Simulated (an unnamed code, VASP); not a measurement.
# Cross-check of BAs between VASP and the unnamed code

One calculation is typed for both programs; each brings its own data sets. How far apart do they land? The cell is taken from a series of runs on this material, whose earlier steps may have relaxed, scaled, displaced or heated it; both programs get it as it stands.

Program: the unnamed code. Level of theory: plane waves, with VASP 6.6.1 beside it; LDA. Results are calculated unless marked as measured.

### 1. The structure

It takes space group F-43m (No. 216, cubic). Conventional cell: a = 4.777 Å, b = 4.777 Å, c = 4.777 Å, α = 90.00°, β = 90.00°, γ = 90.00°. Nearest to B lie 4 As at 2.07 Å. Nearest to As lie 4 B at 2.07 Å. Farther neighbours are not listed.

### 2. VASP: G0W0 gap, LDA

Quasiparticle shifts depend on high empty states and on the cores, so they are the hardest test of two PAW sets.

Lines of VASP's logs that name or quote its potential files are left out.

The run reads the wave functions of an earlier VASP run, which isn't shown here.

INCAR reads:

```
SYSTEM = BAs
PREC = Accurate
ENCUT = 340
ISMEAR = 0
SIGMA = 0.01
LREAL = Auto
GGA = CA
NBANDS = 524
ALGO = EVGW0
NELMGW = 1
ENCUTGW = 85
NOMEGA = 64
PRECFOCK = Fast
NBANDSGW = 72
LWAVE = .FALSE.
LCHARG = .FALSE.
```

POSCAR reads:

```
BAs
1.0
   -4.7770000000      4.7770000000     -4.7770000000
    4.7770000000      4.7770000000      4.7770000000
    4.7770000000     -4.7770000000     -4.7770000000
B As
16 16
Direct
    0.0000000000      0.0000000000      0.0000000000
    0.2500000000      0.5000000000      0.2500000000
    0.5000000000      0.0000000000      0.5000000000
    0.7500000000      0.5000000000      0.7500000000
    0.7500000000      0.2500000000      0.0000000000
    0.0000000000      0.7500000000      0.2500000000
    0.2500000000      0.2500000000      0.5000000000
    0.5000000000      0.7500000000      0.7500000000
    0.5000000000      0.5000000000      0.0000000000
    0.7500000000      0.0000000000      0.2500000000
    0.0000000000      0.5000000000      0.5000000000
    0.2500000000      0.0000000000      0.7500000000
    0.2500000000      0.7500000000      0.0000000000
    0.5000000000      0.2500000000      0.2500000000
    0.7500000000      0.7500000000      0.5000000000
    0.0000000000      0.2500000000      0.7500000000
    0.0000000000      0.2500000000      0.0000000000
    0.2500000000      0.7500000000      0.2500000000
    0.5000000000      0.2500000000      0.5000000000
    0.7500000000      0.7500000000      0.7500000000
    0.7500000000      0.5000000000      0.0000000000
    0.0000000000      0.0000000000      0.2500000000
    0.2500000000      0.5000000000      0.5000000000
    0.5000000000      0.0000000000      0.7500000000
    0.5000000000      0.7500000000      0.0000000000
    0.7500000000      0.2500000000      0.2500000000
    0.0000000000      0.7500000000      0.5000000000
    0.2500000000      0.2500000000      0.7500000000
    0.2500000000      0.0000000000      0.0000000000
    0.5000000000      0.5000000000      0.2500000000
    0.7500000000      0.0000000000      0.5000000000
    0.0000000000      0.5000000000      0.7500000000
```

KPOINTS reads:

```
Automatic mesh
0
Gamma
2 2 2
0 0 0
```

PAW data sets: B_GW and As_GW (LDA family, release 64).

Command:

```sh
$ export OMP_NUM_THREADS=3
$ mpirun -np 1 vasp_std
```

Numbers of over 12 decimals in the logs are rounded to 6 here.

The program printed:

```text
[banner, memory and clock lines left out]
running    1 mpi-ranks, on    1 nodes
[...]
Offloading initialized ...    1 GPUs detected
[...]
|                                                                             |
|           W    W    AA    RRRRR   N    N  II  N    N   GGGG   !!!           |
|           W    W   A  A   R    R  NN   N  II  NN   N  G    G  !!!           |
|           W    W  A    A  R    R  N N  N  II  N N  N  G       !!!           |
|           W WW W  AAAAAA  RRRRR   N  N N  II  N  N N  G  GGG   !            |
|           WW  WW  A    A  R   R   N   NN  II  N   NN  G    G                |
|           W    W  A    A  R    R  N    N  II  N    N   GGGG   !!!           |
|                                                                             |
|     The default for ENCUTGWSOFT is different in this version of VASP.       |
|     please manually set ENCUTGWSOFT =85 in the INCAR file.                  |
|                                                                             |

[...]
94.093    0.000  115.761    0.000  150.805    0.000  216.951    0.000
 responsefunction array rank=     798
 LDA part: xc-table for (Slater(with rela. corr.)+CA(PZ))
 , standard interpolation

 allocating  64 responsefunctions rank=   798
 shmem allocating  64 responsefunctions rank=   798
 response function shared by NCSHMEM nodes    1
 Doing            64  frequencies on each core in blocks of            64
NQ=   1    0.0000    0.0000    0.0000,
|.........|.........|.........|.........|.........|.........|.........|.........
 performed        697000 updates of chi_q(r,r)
 total number of BLAS operations       3282.22 Gflops
NQ=   2    0.5000    0.0000    0.0000,
|.........|.........|.........|.........|.........|.........|.........|.........
 performed       1620000 updates of chi_q(r,r)
 total number of BLAS operations       7988.33 Gflops
NQ=   3    0.5000    0.5000    0.5000,
|.........|.........|.........|.........|.........|.........|.........|.........
 performed       2317000 updates of chi_q(r,r)
 total number of BLAS operations      11417.66 Gflops
 resolving degeneracies of screened two electron integrals

 calculate QP shifts <psi_nk| G(iteration)W_0 |psi_nk>: iteration 1
 entering main loop
[key lines of the parts left out:]
E-fermi :   6.8656
```

OUTCAR, selected parts (step 2):

```text
 QP shifts <psi_nk| G(iteration)W_0 |psi_nk>: iteration 1
 for sc-GW calculations column KS-energies equals QP-energies in previous step
 and V_xc(KS)=  KS-energies - (<T + V_ion + V_H > + <T+V_H+V_ion>^1  + <V_x>^1)
 k-point   1 :       0.0000    0.0000    0.0000
  band No.  KS-energies  QP-energies   sigma(KS)   V_xc(KS)     V^pw_x(r,r')   Z            occupation Imag(sigma)
    ...
     61       4.2338       4.2604     -12.4314     -12.4655     -14.4385       0.7795       2.0000       0.0496
     62       6.1983       6.3504     -12.6279     -12.8200     -14.0208       0.7915       2.0000       0.0369
     63       6.1983       6.3504     -12.6279     -12.8200     -14.0208       0.7915       2.0000       0.0369
     64       6.1983       6.3504     -12.6279     -12.8200     -14.0208       0.7915       2.0000       0.0369
     65       7.5329       8.2214      -9.4964     -10.3551      -5.7711       0.8018       0.0000      -0.0581
     66       7.5329       8.2214      -9.4964     -10.3551      -5.7711       0.8018       0.0000      -0.0581
     67       7.5329       8.2214      -9.4964     -10.3551      -5.7711       0.8018       0.0000      -0.0581
     68       7.6103       8.1114      -9.7153     -10.3432      -6.0070       0.7980       0.0000      -0.0583
    ...

[... 3 further parts left out ...]
[key lines of the parts left out:]
E-fermi :   6.8656
```

### 3. The unnamed code: G0W0 gap, LDA

The unnamed code runs on its PAW soft_1 files.

The same cell, functional (in two slightly different forms) and mesh now go to the unnamed code, which takes its cutoff from its data sets.

input.yaml reads:

```yaml
crystal:
  lattice:
    - [-4.777, 4.777, -4.777]
    - [4.777, 4.777, 4.777]
    - [4.777, -4.777, -4.777]
  atoms:
    - { symbol: B, position: [0.0, 0.0, 0.0] }
    - { symbol: B, position: [0.25, 0.5, 0.25] }
    - { symbol: B, position: [0.5, 0.0, 0.5] }
    - { symbol: B, position: [0.75, 0.5, 0.75] }
    - { symbol: B, position: [0.75, 0.25, 0.0] }
    - { symbol: B, position: [0.0, 0.75, 0.25] }
    - { symbol: B, position: [0.25, 0.25, 0.5] }
    - { symbol: B, position: [0.5, 0.75, 0.75] }
    - { symbol: B, position: [0.5, 0.5, 0.0] }
    - { symbol: B, position: [0.75, 0.0, 0.25] }
    - { symbol: B, position: [0.0, 0.5, 0.5] }
    - { symbol: B, position: [0.25, 0.0, 0.75] }
    - { symbol: B, position: [0.25, 0.75, 0.0] }
    - { symbol: B, position: [0.5, 0.25, 0.25] }
    - { symbol: B, position: [0.75, 0.75, 0.5] }
    - { symbol: B, position: [0.0, 0.25, 0.75] }
    - { symbol: As, position: [0.0, 0.25, 0.0] }
    - { symbol: As, position: [0.25, 0.75, 0.25] }
    - { symbol: As, position: [0.5, 0.25, 0.5] }
    - { symbol: As, position: [0.75, 0.75, 0.75] }
    - { symbol: As, position: [0.75, 0.5, 0.0] }
    - { symbol: As, position: [0.0, 0.0, 0.25] }
    - { symbol: As, position: [0.25, 0.5, 0.5] }
    - { symbol: As, position: [0.5, 0.0, 0.75] }
    - { symbol: As, position: [0.5, 0.75, 0.0] }
    - { symbol: As, position: [0.75, 0.25, 0.25] }
    - { symbol: As, position: [0.0, 0.75, 0.5] }
    - { symbol: As, position: [0.25, 0.25, 0.75] }
    - { symbol: As, position: [0.25, 0.0, 0.0] }
    - { symbol: As, position: [0.5, 0.5, 0.25] }
    - { symbol: As, position: [0.75, 0.0, 0.5] }
    - { symbol: As, position: [0.0, 0.5, 0.75] }
kpoints:
  mp_grid: { grid: [2, 2, 2] }
hamiltonian:
  xc: lda
  pseudopotentials: { kind: paw, paw: { folder: soft_1 }, xc_functional: pbe }
scf:
  occupations: { method: fixed }
gw:
  n_empty_bands: 460
  ecut_chi: 85.0
  qp_bands: [v5, c5]
  screening: { model: contour_deformation }
```

Command:

```sh
$ dft run input.yaml --threads 4 --pin off --max-ram 17510MiB --backend cpu --events-out ev --progress --plain --runs-dir out
```

The program printed:

```text
Engine: dft, aarch64-unknown-linux-gnu
Pseudopotentials: kind: paw
Pseudopotential: B, paw, valence charge 3, recommended cutoff 420 eV (normal), soft_1/B.paw
Pseudopotential: As, paw, valence charge 15, recommended cutoff 420 eV (normal), soft_1/As.paw
Functional definition: SPW92
  exchange = slater_x
  correlation = pw_c
Crystal: 32 atoms, lattice volume = 436.039 Å³
Basis set: ecut = 420 eV, 8583 PW (Γ)
Bands: 176, of which v1, the nominal top of the filled ones, is band 144 counted from 1 (143 counted from 0)
Symmetry: 384 space group operations
Space group: F-43m (ITA 216), of the structure as read, at distance tolerance 7.6e-5 Å
k-points: 3 of 8
Non-local potential: B, projectors of the file, l = 0: 2, l = 1: 2, l = 2: 1
Non-local potential: As, projectors of the file, l = 0: 2, l = 1: 2, l = 2: 3, l = 3: 1
PAW form: soft (Blöchl's): semilocal exchange-correlation on the pseudo side does not see the compensation charge
PAW frozen core: B, regenerated for the run's functional, and the local potential with it (the file was generated under x = pbe(κ = 0.804, μ = 0.219515), c = pbe(β = 0.066725))
PAW frozen core: As, regenerated for the run's functional, and the local potential with it (the file was generated under x = pbe(κ = 0.804, μ = 0.219515), c = pbe(β = 0.066725))
PAW one-centre angular grid: B, 110 points (default); XC on 64 Gauss nodes
PAW one-centre angular grid: As, 590 points (default); XC on 64 Gauss nodes
Initial density: superposition of atomic densities (chi_scale 0.1, normalization cell, long waves kept (reshape's long-wave potential 0.00 eV rms))
Initial wavefunctions: pseudopotential atomic-orbital guess
Functional: x = slater, c = lda
SCF iter   1: F=—  HF=-78786.780630 eV  |F-HF|=—  |Δ(HF+E_count)|=         —  Δρ=7.51e-2  dr2=3.17e1  ethr=3.10e-3  ⟨swp⟩=4.7  Hψ=1697  notcnv=0  defer=72
preconditioner: auto → Resta (q_TF=auto, 2.546 Å⁻¹)  ε∞=4.6  [insulator: Δε(μ)=1.981 eV  Ē_g=10.562 eV  n_scr=134 (ndim 8)  ℏωp=20.1 eV  f_vac=0.000  ε∞_Penn≈4.6]
SCF iter   2: F=—  HF=-78778.345261 eV  |F-HF|=—  |Δ(HF+E_count)|=    8.44e0  Δρ=3.35e-2  dr2=5.69e0  ethr=3.10e-3  ⟨swp⟩=3.0  Hψ=818  notcnv=0  defer=82
SCF iter   3: F=—  HF=-78776.461427 eV  |F-HF|=—  |Δ(HF+E_count)|=    1.88e0  Δρ=8.55e-3  dr2=3.73e-1  ethr=1.97e-3  ⟨swp⟩=3.0  Hψ=671  notcnv=0  defer=85
SCF iter   4: F=—  HF=-78776.344134 eV  |F-HF|=—  |Δ(HF+E_count)|=   1.17e-1  Δρ=2.45e-3  dr2=3.55e-2  ethr=1.29e-4  ⟨swp⟩=2.0  Hψ=900  notcnv=0  defer=85
SCF iter   5: F=—  HF=-78776.319476 eV  |F-HF|=—  |Δ(HF+E_count)|=   2.47e-2  Δρ=1.01e-3  dr2=2.83e-3  ethr=1.23e-5  ⟨swp⟩=2.7  Hψ=904  notcnv=0  defer=85
SCF iter   6: F=—  HF=-78776.320690 eV  |F-HF|=—  |Δ(HF+E_count)|=   1.21e-3  Δρ=1.03e-4  dr2=3.11e-5  ethr=9.81e-7  ⟨swp⟩=3.0  Hψ=894  notcnv=0  defer=85
SCF iter   7: F=—  HF=-78776.320697 eV  |F-HF|=—  |Δ(HF+E_count)|=   6.70e-6  Δρ=1.59e-5  dr2=5.43e-7  ethr=1.08e-8  ⟨swp⟩=2.0  Hψ=672  notcnv=0  defer=78
SCF iter   8: F=-78776.320697 eV  HF=-78776.320697 eV  |F-HF|=1.87e-8  |Δ(HF+E_count)|=   5.65e-7  Δρ=2.15e-6  dr2=1.89e-8  ethr=3.47e-11  ⟨swp⟩=11.3  Hψ=2260  notcnv=0
SCF 1 converged in 8 iterations: F = -78776.320697 eV  dr2 = 1.89e-8
  greatest PAW one-centre occupation: 0.999 electrons in one spin orbital (limit 2), on the As atom at site 31 (counted from 0), in its partial waves of l = 2
NSCF: frozen V_eff on 3 k-points
G₀W₀ screening: q 1/3
[... further progress lines ...]
NSCF: frozen V_eff on 1 k-points
SCF converged after 8 iterations
Free energy (F): -78776.320697 eV
Harris-Foulkes:  -78776.320697 eV  (|F-HF|=1.87e-8)
Internal energy: -78776.320697 eV  (E = F + TS)
E sigma→0 (E₀):  -78776.320697 eV
Fermi energy:    10.415504 eV
--- Per-component energies (eV) ---
  E_band       = -3584.463984
  E_kinetic    = 2357.226164
  E_local      = -31390.728774  (includes V_loc(G=0)·N_el)
  E_nonlocal   = -6080.902861
  E_hartree    = 17649.187970
  E_xc         = -1647.922128
  E_vxc        = -1803.951001  (∫ρ·V_xc dr)
  E_paw        = -32084.718102  (= ΣΔE_a)
  E_vpaw       = -1964.480843  (= ΣTr[D̂ρ^β])
  E_aug_tail   = -0.000023  (compensation charges beyond the density's cutoff)
  E_ewald      = -27612.399956
  E_core_change = 33.937013  (= ΣΔE_core)
  E_smearing   = -0.000000  (= −TS)
  E_closure    = -0.000000  (closes the sum)
  Σ components = -78776.320697   (vs F -78776.320697, Δ=0.00e0)
--- Band table (eV) ---
  k-point 0: bands = [... 140 lower, 8.4536, 10.4155, 10.4155, 10.4155, 11.7547, 11.7547, 11.7547, 11.8453, ... 28 higher]
  k-point 1: bands = [... 140 lower, 8.1713, 8.1713, 9.9331, 9.9331, 12.4082, 12.4082, 13.1455, 13.1455, ... 28 higher]
  k-point 2: bands = [... 140 lower, 8.6002, 8.6002, 8.6002, 8.6002, 12.0270, 12.0270, 12.0270, 12.0270, ... 28 higher]
--- G₀W₀: contour deformation, 6 samples at zero and on the imaginary axis and 1 off it, 8 q-points, 460 empty bands' worth ---
  eigenvalues of the whole cell's RPA ε∞ on this k-mesh (on a slab, of 1 + 4πα/V) = 9.9571, 9.9571, 9.9571; static W/v taken at q = 0 is 0.100431
  bands read: the sum over 604 bands ends inside a degenerate multiplet in 3 slots, whose members it reads at an even weight; the widest, k=0: bands 600 to 611 (counted from 1) at 5/12 each
    ik  band        ε_KS         Σx   Σc(E_QP)       V_xc       Z   E_QP_lin       E_QP  E_QP is
     0   140      8.4536   -16.6749     1.9812   -14.7028  0.7835     8.4626     8.4626  root
     0   141      8.4536   -16.6749     1.9812   -14.7028  0.7835     8.4626     8.4626  root
     0   142     10.4155   -16.5199     1.3359   -15.3371  0.7933    10.5685    10.5686  root
     0   143     10.4155   -16.5199     1.3359   -15.3371  0.7933    10.5685    10.5686  root
     0   144     10.4155   -16.5199     1.3359   -15.3371  0.7933    10.5685    10.5686  root
     0   145     11.7547    -7.6697    -3.9107   -12.3043  0.8076    12.4827    12.4786  root
     0   146     11.7547    -7.6697    -3.9107   -12.3043  0.8076    12.4827    12.4786  root
     0   147     11.7547    -7.6697    -3.9107   -12.3043  0.8076    12.4827    12.4786  root
     0   148     11.8453    -7.9459    -3.8324   -12.3111  0.8028    12.3804    12.3781  root
     0   149     11.8453    -7.9459    -3.8324   -12.3111  0.8028    12.3804    12.3781  root
     1   140      8.1121   -16.5934     2.0655   -14.5149  0.7814     8.0992     8.0992  root
     1   141      8.1713   -16.1174     1.8647   -14.2510  0.7827     8.1696     8.1696  root
     1   142      8.1713   -16.1174     1.8647   -14.2510  0.7827     8.1696     8.1696  root
     1   143      9.9331   -16.6239     1.4966   -15.2517  0.7912    10.0573    10.0574  root
     1   144      9.9331   -16.6239     1.4966   -15.2517  0.7912    10.0573    10.0574  root
     1   145     12.4082    -7.8145    -4.0046   -12.4955  0.8028    13.0885    13.0846  root
     1   146     12.4082    -7.8145    -4.0046   -12.4955  0.8028    13.0885    13.0846  root
     1   147     13.1455    -8.2318    -4.1233   -13.1299  0.7958    13.9260    13.9203  root
     1   148     13.1455    -8.2318    -4.1233   -13.1299  0.7958    13.9260    13.9203  root
     1   149     13.1455    -8.2318    -4.1233   -13.1299  0.7958    13.9260    13.9203  root
     2   140      8.6002   -16.7685     1.9618   -14.8294  0.7844     8.6229     8.6229  root
     2   141      8.6002   -16.7685     1.9618   -14.8294  0.7844     8.6229     8.6229  root
     2   142      8.6002   -16.7685     1.9618   -14.8294  0.7844     8.6229     8.6229  root
     2   143      8.6002   -16.7685     1.9618   -14.8294  0.7844     8.6229     8.6229  root
     2   144      8.6002   -16.7685     1.9618   -14.8294  0.7844     8.6229     8.6229  root
     2   145     12.0270    -8.4682    -3.7646   -12.9664  0.8009    12.7649    12.7607  root
     2   146     12.0270    -8.4682    -3.7646   -12.9664  0.8009    12.7649    12.7607  root
     2   147     12.0270    -8.4682    -3.7646   -12.9664  0.8009    12.7649    12.7607  root
     2   148     12.0270    -8.4682    -3.7646   -12.9664  0.8009    12.7649    12.7607  root
     2   149     12.0270    -8.4682    -3.7646   -12.9664  0.8009    12.7649    12.7607  root
```

The job ended after 3.5 min (4 threads of Arm Neoverse V2, shared host; peak memory 3.8 GiB).

### 4. Comparison

Known differences besides the potentials themselves: the two LDA forms differ slightly; fixed occupations in the unnamed code, narrow Gaussian smearing in VASP; the data sets hold 288 valence electrons in the unnamed code (on its PAW soft_1 files) and 128 in VASP; the cutoff is 420 eV in the unnamed code and 340 eV in VASP (PREC = Accurate, projectors in real space); VASP's log shows a relativistic correction to its local exchange, the unnamed code's none; the unnamed code integrates over frequency by contour deformation, VASP on a grid of NOMEGA points; the unnamed code's G0W0 levels solve the quasiparticle equation, VASP's are linearised. Total energies have different zeros and are not compared.

The two programs side by side:

| quantity | unnamed code | VASP | difference |
| --- | --- | --- | --- |
| G0W0 gap on the mesh (eV) | 1.81 | 1.76 | +0.05 |
| Kohn-Sham gap under it (eV) | 1.34 | 1.33 | 0.00 |

### 5. Outcome

- difference in G0W0 gap on the mesh (G0W0 gap, LDA): 0.049 eV

The difference in G0W0 gap on the mesh is 0.049 eV (G0W0 gap, LDA). The data sets hold unlike numbers of valence electrons (288 in the unnamed code and 128 in VASP), so part of the differences may come from the potentials. How closely two codes agree says nothing of how well the functional describes the real material.

[Lines on the potential files, build, host, timing and source positions are cut from VASP's logs without a mark.]

[Logs are printed without paths, hosts, clocks, repeated set-up lines and the standing remarks that a program may print on its own settings, such as how far it seeks lower states.]

[Hosts, paths, dates, database ids (printed as entryN), source tags and the programs' standing remarks are cut or masked in the printed files.]

[VASP runs that did not converge can be left out without a line of their own.]
